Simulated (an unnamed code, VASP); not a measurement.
**AlN: VASP beside the unnamed code**

Wanted: the spread between two codes on one cell, functional and k mesh. The cell is taken from a series of runs on this material, whose earlier steps may have relaxed, scaled, displaced or heated it; both programs get it as it stands.

Program: the unnamed code. Level of theory: plane waves, with VASP 6.6.1 beside it; PBE. Results are calculated unless marked as measured.

## 1. The structure

It takes space group Imm2 (No. 44, orthorhombic). The conventional cell has a = 3.117 Å, b = 3.144 Å, c = 4.376 Å, α = 90.00°, β = 90.00°, γ = 90.00°. Nearest to N lie 4 Al at 1.91 Å. Al has 4 N at 1.91 Å nearest. Farther neighbours and most contacts between anions are not listed.

As a file:

```cif
data_structure
_symmetry_space_group_name_H-M 'P 1'
_symmetry_Int_Tables_number 1
_cell_length_a 3.1125
_cell_length_b 3.1125
_cell_length_c 3.1442
_cell_angle_alpha 59.662
_cell_angle_beta 59.662
_cell_angle_gamma 60.102
_cell_volume 21.44
loop_
_atom_site_label
_atom_site_type_symbol
_atom_site_fract_x
_atom_site_fract_y
_atom_site_fract_z
_atom_site_occupancy
N1 N 0.24943 0.24943 0.25057 1
Al2 Al 0.00057 0.00057 0.99943 1
```

## 2. VASP: zone-centre phonons, PBE, pair 1

Second derivatives magnify differences that forces hide, and they need a tight electronic threshold.

Lines of VASP's logs that name or quote its potential files are left out.

File INCAR:

```
SYSTEM = AlN
PREC = Accurate
ENCUT = 600
EDIFF = 1E-08
NELM = 120
ISMEAR = 0
SIGMA = 0.01
LREAL = .FALSE.
ALGO = Normal
GGA = PE
NBANDS = 10
LORBIT = 11
LWAVE = .FALSE.
LCHARG = .FALSE.
ISIF = 2
IBRION = 8
LASPH = .TRUE.
GGA_COMPAT = .FALSE.
EFERMI = MIDGAP
KPAR = 2
```

File POSCAR:

```
AlN
1.0
    0.0095185476      2.2137522598      2.1878463026
    2.2137522598      0.0095185476      2.1878463026
    2.2232708075      2.2232708075      0.0000000001
N Al
1 1
Direct
    0.2494271622      0.2494271622      0.2505728378
    0.0005728378      0.0005728378      0.9994271622
```

File KPOINTS:

```
Automatic mesh
0
Gamma
12 12 12
0 0 0
```

The projector-augmented-wave data sets are N and Al (PBE family, release 64).

On the command line:

```
mpirun -np 2 vasp_std
```

Numbers of over 12 decimals in the logs are rounded to 6 here.

What it wrote:

```text
[banner, memory and clock lines left out]
running    2 mpi-ranks, on    1 nodes
 distrk:  each k-point on    1 cores,    2 groups
 distr:  one band on    1 cores,    1 groups

 POSCAR found type information on POSCAR N Al
 POSCAR found :  2 types and       2 ions
 LDA part: xc-table for (Slater+PW92), standard interpolation
 POSCAR, INCAR and KPOINTS ok, starting setup
 FFT: planning ... GRIDC
 FFT: planning ... GRID_SOFT
 FFT: planning ... GRID
 WAVECAR not read
 entering main loop
       N       E                     dE             d eps       ncg     rms          rms(c)
DAV:   1     0.142547245681E+02    0.14255E+02   -0.42393E+03  5752   0.753E+02
DAV:   2    -0.161027200469E+02   -0.30357E+02   -0.28910E+02  6970   0.157E+02
DAV:   3    -0.171685035818E+02   -0.10658E+01   -0.10644E+01  6682   0.292E+01
DAV:   4    -0.171741648400E+02   -0.56613E-02   -0.56608E-02  6348   0.222E+00
DAV:   5    -0.171742337983E+02   -0.68958E-04   -0.68957E-04  6492   0.239E-01    0.848E+00
DAV:   6    -0.148573638549E+02    0.23169E+01   -0.12463E+01  6772   0.198E+01    0.282E+00
DAV:   7    -0.148532211233E+02    0.41427E-02   -0.13418E-01  6062   0.316E+00    0.198E+00
DAV:   8    -0.148477842632E+02    0.54369E-02   -0.25421E-02  5892   0.180E+00    0.524E-01
DAV:   9    -0.148467868092E+02    0.99745E-03   -0.25596E-03  6478   0.354E-01    0.223E-01
DAV:  10    -0.148468512530E+02   -0.64444E-04   -0.48665E-04  6144   0.152E-01    0.242E-02
DAV:  11    -0.148468540403E+02   -0.27873E-05   -0.20944E-05  6396   0.316E-02    0.139E-02
DAV:  12    -0.148468541033E+02   -0.62991E-07   -0.90656E-07  6194   0.838E-03    0.166E-03
DAV:  13    -0.148468541026E+02    0.67200E-09   -0.17103E-07  6398   0.250E-03    0.815E-04
DAV:  14    -0.148468541095E+02   -0.68429E-08   -0.14997E-08  3412   0.927E-04
   1 F= -.14846854E+02 E0= -.14846854E+02  d E =0.000000E+00
 Linear response reoptimize wavefunctions to high precision
DAV:   1    -0.148468541103E+02   -0.78626E-09   -0.18304E-09  6090   0.347E-04
DAV:   2    -0.148468541103E+02    0.51728E-11   -0.11649E-11  3102   0.334E-05
 Linear response DOF=           4
 Linear response progress:
  Degree of freedom:   1/  4
       N       E                     dE             d eps       ncg     rms          rms(c)
RMM:   1    -0.233548043253E+00   -0.23355E+00    0.22528E-01 35009   0.330E+00
RMM:   2    -0.234839453703E+00   -0.12914E-02   -0.23074E-03 26602   0.457E-01    0.171E-01
RMM:   3    -0.235850623073E+00   -0.10112E-02   -0.63909E-04 25816   0.181E-01    0.854E-02
RMM:   4    -0.237765683338E+00   -0.19151E-02   -0.55346E-04 25607   0.166E-01    0.232E-02
RMM:   5    -0.237801081146E+00   -0.35398E-04   -0.18006E-05 28845   0.394E-02    0.263E-03
RMM:   6    -0.237817147660E+00   -0.16067E-04   -0.21156E-07 29832   0.367E-03    0.110E-03
RMM:   7    -0.237812026752E+00    0.51209E-05   -0.38000E-08 29348   0.156E-03    0.876E-05
RMM:   8    -0.237811078799E+00    0.94795E-06   -0.17853E-09 30382   0.189E-04    0.514E-05
RMM:   9    -0.237811089786E+00   -0.10988E-07    0.28340E-11 30326   0.941E-05    0.442E-06
RMM:  10    -0.237811108772E+00   -0.18986E-07    0.90864E-09 32467   0.292E-05    0.250E-06
RMM:  11    -0.237811117644E+00   -0.88720E-08    0.20719E-08 27705   0.266E-05    0.183E-07
 first order change of Fermi-energy   0.72709E-04
 force on displaced ion       1 direction 1 : -13.574   0.149  -0.001
 Linear response progress:
  Degree of freedom:   2/  4
       N       E                     dE             d eps       ncg     rms          rms(c)
RMM:   1    -0.233468999362E+00   -0.23347E+00    0.22250E-01 11103   0.330E+00
RMM:   2    -0.234816332078E+00   -0.13473E-02   -0.22737E-03  8613   0.451E-01    0.170E-01
RMM:   3    -0.235835541681E+00   -0.10192E-02   -0.62911E-04  8278   0.180E-01    0.850E-02
RMM:   4    -0.237747487637E+00   -0.19119E-02   -0.54398E-04  8159   0.165E-01    0.233E-02
RMM:   5    -0.237786628857E+00   -0.39141E-04   -0.17781E-05  9230   0.391E-02    0.263E-03
RMM:   6    -0.237802261704E+00   -0.15633E-04   -0.19002E-07  9457   0.363E-03    0.109E-03
RMM:   7    -0.237797130501E+00    0.51312E-05   -0.24731E-08  9360   0.155E-03    0.860E-05
RMM:   8    -0.237796148940E+00    0.98156E-06   -0.19025E-09  9680   0.182E-04    0.503E-05
RMM:   9    -0.237796160247E+00   -0.11307E-07   -0.19269E-09  9702   0.898E-05    0.476E-06
RMM:  10    -0.237796173140E+00   -0.12893E-07   -0.16347E-09 10300   0.273E-05    0.241E-06
RMM:  11    -0.237796181721E+00   -0.85806E-08   -0.12198E-09  8971   0.243E-05    0.197E-07
 first order change of Fermi-energy   0.10736E-01
 force on displaced ion       1 direction 3 :   0.000   0.000 -13.363
 Linear response progress:
  Degree of freedom:   3/  4
       N       E                     dE             d eps       ncg     rms          rms(c)
RMM:   1    -0.589570879547E-02   -0.58957E-02   -0.39498E-03 42343   0.711E-01
RMM:   2    -0.527472298588E-02    0.62099E-03   -0.32798E-04 26857   0.159E-01    0.822E-02
RMM:   3    -0.518578543146E-02    0.88938E-04   -0.57758E-05 28046   0.528E-02    0.458E-02
RMM:   4    -0.519502143904E-02   -0.92360E-05   -0.49890E-05 27648   0.525E-02    0.820E-03
RMM:   5    -0.519217723910E-02    0.28442E-05   -0.21492E-06 28369   0.127E-02    0.952E-04
RMM:   6    -0.519039760106E-02    0.17796E-05   -0.63279E-08 29309   0.162E-03    0.457E-04
RMM:   7    -0.518876992409E-02    0.16277E-05   -0.10754E-08 28904   0.796E-04    0.527E-05
RMM:   8    -0.518877275652E-02   -0.28324E-08    0.34605E-09 29660   0.839E-05    0.285E-05
 first order change of Fermi-energy   0.31673E-05
 force on displaced ion       2 direction 1 : -13.576   0.151  -0.000
 Linear response progress:
  Degree of freedom:   4/  4
       N       E                     dE             d eps       ncg     rms          rms(c)
RMM:   1    -0.577686134514E-02   -0.57769E-02   -0.40222E-03 13240   0.700E-01
RMM:   2    -0.521540309054E-02    0.56146E-03   -0.30111E-04  8651   0.155E-01    0.814E-02
RMM:   3    -0.512708981826E-02    0.88313E-04   -0.48558E-05  8946   0.522E-02    0.454E-02
RMM:   4    -0.513328017499E-02   -0.61904E-05   -0.43948E-05  8851   0.519E-02    0.819E-03
RMM:   5    -0.513070383033E-02    0.25763E-05   -0.14169E-06  9080   0.116E-02    0.142E-03
RMM:   6    -0.512873918124E-02    0.19646E-05   -0.69266E-08  9275   0.255E-03    0.513E-04
RMM:   7    -0.512690078033E-02    0.18384E-05    0.96764E-09  9246   0.937E-04    0.524E-05
RMM:   8    -0.512688866286E-02    0.12117E-07    0.13376E-10  9456   0.958E-05    0.341E-05
RMM:   9    -0.512688978863E-02   -0.11258E-08    0.24877E-10  9448   0.444E-05    0.320E-06
 first order change of Fermi-energy  -0.10015E-01
 force on displaced ion       2 direction 3 :   0.000   0.000 -13.361
 Linear response finished
```

OUTCAR, selected parts (step 2):

```text
ion  position               nearest neighbor table
   1  0.249  0.249  0.251-   2 1.91   2 1.91   2 1.91   2 1.91
   2  0.001  0.001  0.999-   1 1.91   1 1.91   1 1.91   1 1.91

  LATTYP: Found a body centered orthorhombic cell.
 ALAT       =     3.1172572104
 B/A-ratio  =     1.0086366047
 C/A-ratio  =     1.4036995698

 Subroutine GETGRP returns: Found  4 space group operations
 (whereof  4 operations were pure point group operations)

The static configuration has the point symmetry C_2v.

 Found    280 irreducible k-points:

   k-points           NKPTS =    280   k-points in BZ     NKDIM =    280   number of bands    NBANDS=     10

   dimension x,y,z NGX =    28 NGY =   28 NGZ =   28
   dimension x,y,z NGXF=    56 NGYF=   56 NGZF=   56

   ENCUT  =  600.0 eV  44.10 Ry    6.64 a.u.   6.22  6.22  6.28*2*pi/ulx,y,z

   NELECT =       8.0000    total number of electrons

 k-points in reciprocal lattice and weights: Automatic mesh
   0.00000000  0.00000000  0.00000000       0.001
   0.08333333 -0.00000000 -0.00000000       0.002
   0.16666667 -0.00000000 -0.00000000       0.002
   0.25000000  0.00000000  0.00000000       0.002
   0.33333333 -0.00000000 -0.00000000       0.002
   0.41666667  0.00000000  0.00000000       0.002
   0.50000000  0.00000000  0.00000000       0.001
   0.08333333  0.08333333  0.00000000       0.001
   0.16666667  0.08333333  0.00000000       0.002
[...]
0.25000000  0.25000000  0.50000000       0.001
  -0.25000000  0.25000000  0.50000000       0.001

 average (electrostatic) potential at core
       1 -60.2509       2 -72.0136

  Total       -0.2420312     -0.2420312     -0.0405033     -0.2019543     -0.0000000     -0.0000000
  in kB      -18.0836074    -18.0836074     -3.0262426    -15.0892236     -0.0000000     -0.0000000
  external PRESSURE =     -13.0644858 kB  Pullay stress =       0.0000000 kB

  energy-cutoff  :      600.00
  volume of cell :       21.44
      direct lattice vectors                 reciprocal lattice vectors
     0.009518548  2.213752260  2.187846303    -0.226836200  0.226836200  0.228535249
     2.213752260  0.009518548  2.187846303     0.226836200 -0.226836200  0.228535249
     2.223270808  2.223270808  0.000000000     0.224893881  0.224893881 -0.228535249

 POSITION                                       TOTAL-FORCE (eV/Angst)
 -----------------------------------------------------------------------------------
      1.11164      1.11164      1.09142         0.000000      0.000000     -0.000083
      2.22327      2.22327      0.00251        -0.000000     -0.000000      0.000083
 -----------------------------------------------------------------------------------
    total drift:                                0.000000      0.000000      0.000016

 Eigenvectors and eigenvalues of the dynamical matrix
 ----------------------------------------------------

   1 f  =   19.075967 THz   119.857835 2PiTHz  636.305765 cm-1    78.891825 meV
             X         Y         Z           dx          dy          dz
      1.111635  1.111635  1.091417    -0.573713    0.573713    0.000000
      2.223271  2.223271  0.002507     0.413344   -0.413344   -0.000000

   2 f  =   18.866840 THz   118.543850 2PiTHz  629.330031 cm-1    78.026944 meV
             X         Y         Z           dx          dy          dz
      1.111635  1.111635  1.091417    -0.573738   -0.573738    0.000000
      2.223271  2.223271  0.002507     0.413309    0.413309   -0.000000

   3 f  =   18.822651 THz   118.266205 2PiTHz  627.856062 cm-1    77.844195 meV
             X         Y         Z           dx          dy          dz
      1.111635  1.111635  1.091417    -0.000000   -0.000000   -0.811418
      2.223271  2.223271  0.002507     0.000000    0.000000    0.584467

   4 f/i=    0.000216 THz     0.001359 2PiTHz    0.007216 cm-1     0.000895 meV
             X         Y         Z           dx          dy          dz
      1.111635  1.111635  1.091417    -0.413309   -0.413309    0.000000
      2.223271  2.223271  0.002507    -0.573738   -0.573738    0.000000

   5 f/i=    0.000720 THz     0.004525 2PiTHz    0.024025 cm-1     0.002979 meV
             X         Y         Z           dx          dy          dz
      1.111635  1.111635  1.091417    -0.000000   -0.000000   -0.584467
      2.223271  2.223271  0.002507    -0.000000   -0.000000   -0.811418

   6 f/i=    0.001399 THz     0.008789 2PiTHz    0.046657 cm-1     0.005785 meV
             X         Y         Z           dx          dy          dz
      1.111635  1.111635  1.091417    -0.413344    0.413344    0.000000
      2.223271  2.223271  0.002507    -0.573713    0.573713    0.000000

 ELASTIC MODULI CONTR FROM IONIC RELAXATION (kBar)
 Direction    XX          YY          ZZ          XY          YZ          ZX
 --------------------------------------------------------------------------------
 XX          -0.2606     -0.2606     -0.4589      9.1581     -0.0000      0.0000
 YY          -0.2606     -0.2606     -0.4589      9.1581      0.0000     -0.0000
 ZZ          -0.4589     -0.4589     -0.8078     16.1227     -0.0000     -0.0000
 XY           9.1581      9.1581     16.1227   -321.7819     -0.0000     -0.0000
 YZ          -0.0000      0.0000     -0.0000     -0.0000   -312.0797     20.3819
 ZX           0.0000     -0.0000     -0.0000     -0.0000     20.3819   -307.9393
 --------------------------------------------------------------------------------
```

## 3. The unnamed code: zone-centre phonons, PBE, pair 1

The unnamed code runs on its PAW soft_1 files.

The same cell, functional and mesh now go to the unnamed code, which takes its cutoff from its data sets.

File input.yaml:

```yaml
crystal:
  lattice:
    - [0.0095185476, 2.2137522598, 2.1878463026]
    - [2.2137522598, 0.0095185476, 2.1878463026]
    - [2.2232708075, 2.2232708075, 1.0e-10]
  atoms:
    - { symbol: "N", position: [0.2494271622, 0.2494271622, 0.2505728378] }
    - { symbol: Al, position: [0.0005728378, 0.0005728378, -0.0005728378] }
kpoints:
  mp_grid: { grid: [12, 12, 12] }
hamiltonian:
  xc: pbe
  pseudopotentials: { kind: paw, paw: { folder: soft_1 } }
scf:
  occupations: { method: fixed }
output:
  eigenvalues: true
phonons:
  method: dfpt
```

On the command line:

```
dft run input.yaml --threads 4 --pin off --max-ram 10240MiB --backend cpu --events-out ev --progress --plain --runs-dir out
```

What it wrote:

```text
zone centre: on kpoints.mp_grid the ground state, and the responses unless they are solved on pairs of k-points, stand on 476 of the mesh's 1728 k-points, reduced under 2 symmetry operations, with k and −k counted as one. Each operation leaves every solved displacement unchanged or reverses it
Engine: dft, aarch64-unknown-linux-gnu
Pseudopotentials: kind: paw
Pseudopotential: N, paw, valence charge 5, recommended cutoff 420 eV (normal), soft_1/N.paw
Pseudopotential: Al, paw, valence charge 3, recommended cutoff 420 eV (normal), soft_1/Al.paw
Functional definition: PBE
  parameter kappa = 0.804
  parameter beta = 0.066725
  exchange = pbe_x(kappa = kappa, mu = beta*pi^2/3)
  correlation = pbe_c(beta = beta)
Crystal: 2 atoms, lattice volume = 21.444 Å³
Basis set: ecut = 420 eV, 411 PW (Γ), exchange–correlation on 48×48×48 points (8 copies of the dense FFT grid, shifted against one another)
Bands: 8, of which v1, the nominal top of the filled ones, is band 4 counted from 1 (3 counted from 0)
Symmetry: 4 space group operations
k-points: 476 of 1728 (irreducible under 2 space group operations, time reversal used)
Non-local potential: N, projectors of the file, l = 0: 2, l = 1: 2, l = 2: 1
Non-local potential: Al, projectors of the file, l = 0: 2, l = 1: 2, l = 2: 1
PAW form: soft (Blöchl's): semilocal exchange-correlation on the pseudo side does not see the compensation charge
PAW one-centre angular grid: N, 110 points (default); XC on 64 Gauss nodes
PAW one-centre angular grid: Al, 110 points (default); XC on 64 Gauss nodes
Initial density: superposition of atomic densities (chi_scale 0.1, normalization cell, long waves kept (reshape's long-wave potential 0.00 eV rms))
Initial wavefunctions: pseudopotential atomic-orbital guess
Functional: x = pbe(κ = 0.804, μ = 0.219515), c = pbe(β = 0.066725)
SCF iter   1: F=—  HF=-925.601584 eV  |F-HF|=—  |Δ(HF+E_count)|=         —  Δρ=1.34e-1  dr2=4.80e0  ethr=3.10e-3  ⟨swp⟩=4.0  Hψ=24633  notcnv=0  defer=66
preconditioner: auto → none  [insulator: Δε(μ)=5.153 eV  Ē_g=16.257 eV  n_scr=0 (ndim 8)  ℏωp=22.7 eV  f_vac=0.000  ε∞_Penn≈2.9]
SCF iter   2: F=—  HF=-924.443543 eV  |F-HF|=—  |Δ(HF+E_count)|=    1.16e0  Δρ=7.80e-2  dr2=8.03e-1  ethr=3.10e-3  ⟨swp⟩=2.8  Hψ=11903  notcnv=0  defer=740
SCF iter   3: F=—  HF=-924.221267 eV  |F-HF|=—  |Δ(HF+E_count)|=   2.22e-1  Δρ=2.31e-2  dr2=5.84e-2  ethr=3.10e-3  ⟨swp⟩=2.3  Hψ=8289  notcnv=0  defer=790
SCF iter   4: F=—  HF=-924.214819 eV  |F-HF|=—  |Δ(HF+E_count)|=   6.45e-3  Δρ=1.41e-3  dr2=2.01e-4  ethr=7.30e-4  ⟨swp⟩=2.0  Hψ=5528  notcnv=0  defer=952
SCF iter   5: F=—  HF=-924.214756 eV  |F-HF|=—  |Δ(HF+E_count)|=   6.28e-5  Δρ=4.13e-4  dr2=9.38e-6  ethr=2.51e-6  ⟨swp⟩=2.8  Hψ=6260  notcnv=0  defer=951
SCF iter   6: F=—  HF=-924.214758 eV  |F-HF|=—  |Δ(HF+E_count)|=   1.96e-6  Δρ=2.66e-5  dr2=8.95e-8  ethr=1.17e-7  ⟨swp⟩=2.0  Hψ=5360  notcnv=0  defer=42
SCF iter   7: F=—  HF=-924.214759 eV  |F-HF|=—  |Δ(HF+E_count)|=   3.71e-7  Δρ=4.22e-6  dr2=2.11e-9  ethr=1.12e-9  ⟨swp⟩=2.9  Hψ=6259  notcnv=0  defer=20
SCF iter   8: F=—  HF=-924.214759 eV  |F-HF|=—  |Δ(HF+E_count)|=   3.82e-9  Δρ=1.09e-6  dr2=1.85e-10  ethr=1.25e-12  ⟨swp⟩=7.1  Hψ=21525  notcnv=0
SCF iter   9: F=-924.214759 eV  HF=-924.214759 eV  |F-HF|=6.82e-13  |Δ(HF+E_count)|=  6.71e-11  Δρ=9.84e-8  dr2=1.03e-12  ethr=1.25e-12  ⟨swp⟩=5.0  Hψ=13208  notcnv=0
SCF 1 converged in 9 iterations: F = -924.214759 eV  dr2 = 1.03e-12
  greatest PAW one-centre occupation: 0.788 electrons in one spin orbital (limit 2), on the N atom at site 0 (counted from 0), in its partial waves of l = 0
DFPT response loops at Γ: preconditioner auto → none (the input reference at scf.mixing.eps_inf says where Resta's filter doesn't serve); β = 0.50; Broyden in place of MSR1
SCF converged after 9 iterations
Free energy (F): -924.214759 eV
Harris-Foulkes:  -924.214759 eV  (|F-HF|=6.82e-13)
Internal energy: -924.214759 eV  (E = F + TS)
E sigma→0 (E₀):  -924.214759 eV
Fermi energy:    6.697917 eV
--- Per-component energies (eV) ---
  E_band       = 13.377338
  E_kinetic    = 155.492150
  E_local      = -211.820204  (includes V_loc(G=0)·N_el)
  E_nonlocal   = 44.429971
  E_hartree    = 77.866499
  E_xc         = -98.697101
  E_vxc        = -106.525459  (∫ρ·V_xc dr)
  E_paw        = -597.712345  (= ΣΔE_a)
  E_vpaw       = -23.932970  (= ΣTr[D̂ρ^β])
  E_aug_tail   = 0.000858  (compensation charges beyond the density's cutoff)
  E_ewald      = -293.774589
  E_smearing   = -0.000000  (= −TS)
  E_closure    = -0.000000  (closes the sum)
  Σ components = -924.214759   (vs F -924.214759, Δ=0.00e0)
--- Band table (eV; the first three rows and the last of 476) ---
  k-point 0: bands = ["-8.1332", "6.6173", "6.6849", "6.6979", "10.5997", "18.8604", "18.9560", "19.0755"]
  k-point 1: bands = ["-8.0356", "6.0515", "6.6405", "6.6467", "11.0955", "18.6180", "19.0311", "19.1616"]
  k-point 2: bands = ["-7.7531", "4.8060", "6.5460", "6.5543", "12.0427", "18.0054", "19.1409", "19.1780"]
  k-point 475: bands = ["-5.5370", "1.9329", "4.8090", "4.9274", "9.9397", "14.9928", "20.3801", "21.9387"]
--- Phonons (Γ-DFPT): 4 representative perturbations + reference, on 476 of 1728 k-points (Σ response iterations 13) ---
  k mesh reduced under 2 symmetry operations, with k and −k counted as one. Each operation leaves every solved displacement unchanged or reverses it
  ASR residual: 3.000e-5 → 0.000e0 eV/Å²; symmetrization residual: 1.634e-6 eV/Å²
  ASR residual per site (eV/Å²): 1.51e-5 3.00e-5
  Γ frequencies (cm⁻¹): 0.00 0.00 0.00 627.01 628.56 635.58
  non-analytic LO–TO correction: not included (Born effective charges unavailable; polar crystals: no LO–TO splitting at Γ)
```

Wall time 6.9 s (4 threads of Arm Neoverse V2, shared host); peak memory 0.49 GiB.

## 4. Differences

Known differences besides the potentials themselves: fixed occupations in the unnamed code, narrow Gaussian smearing in VASP; the cutoff is 420 eV in the unnamed code and 600 eV in VASP. Total energies have different zeros and are not compared.

Both answers:

| quantity | unnamed code | VASP | difference |
| --- | --- | --- | --- |
| optical mode 1 (cm⁻¹) | 627.0 | 627.9 | -0.13 % |
| optical mode 2 (cm⁻¹) | 628.6 | 629.3 | -0.12 % |
| optical mode 3 (cm⁻¹) | 635.6 | 636.3 | -0.11 % |

Modes are paired by rising frequency, not by their patterns, so a pair may set unlike modes beside each other; they are those without the splitting of longitudinal modes.

(Continued in part 2 of 2.)

[Lines on the potential files, build, host, timing and source positions are cut from VASP's logs without a mark.]

[Logs are printed without paths, hosts, clocks, repeated set-up lines and the standing remarks that a program may print on its own settings, such as how far it seeks lower states.]

[Hosts, paths, dates, database ids (printed as entryN), source tags and the programs' standing remarks are cut or masked in the printed files.]

[VASP runs that did not converge can be left out without a line of their own.]
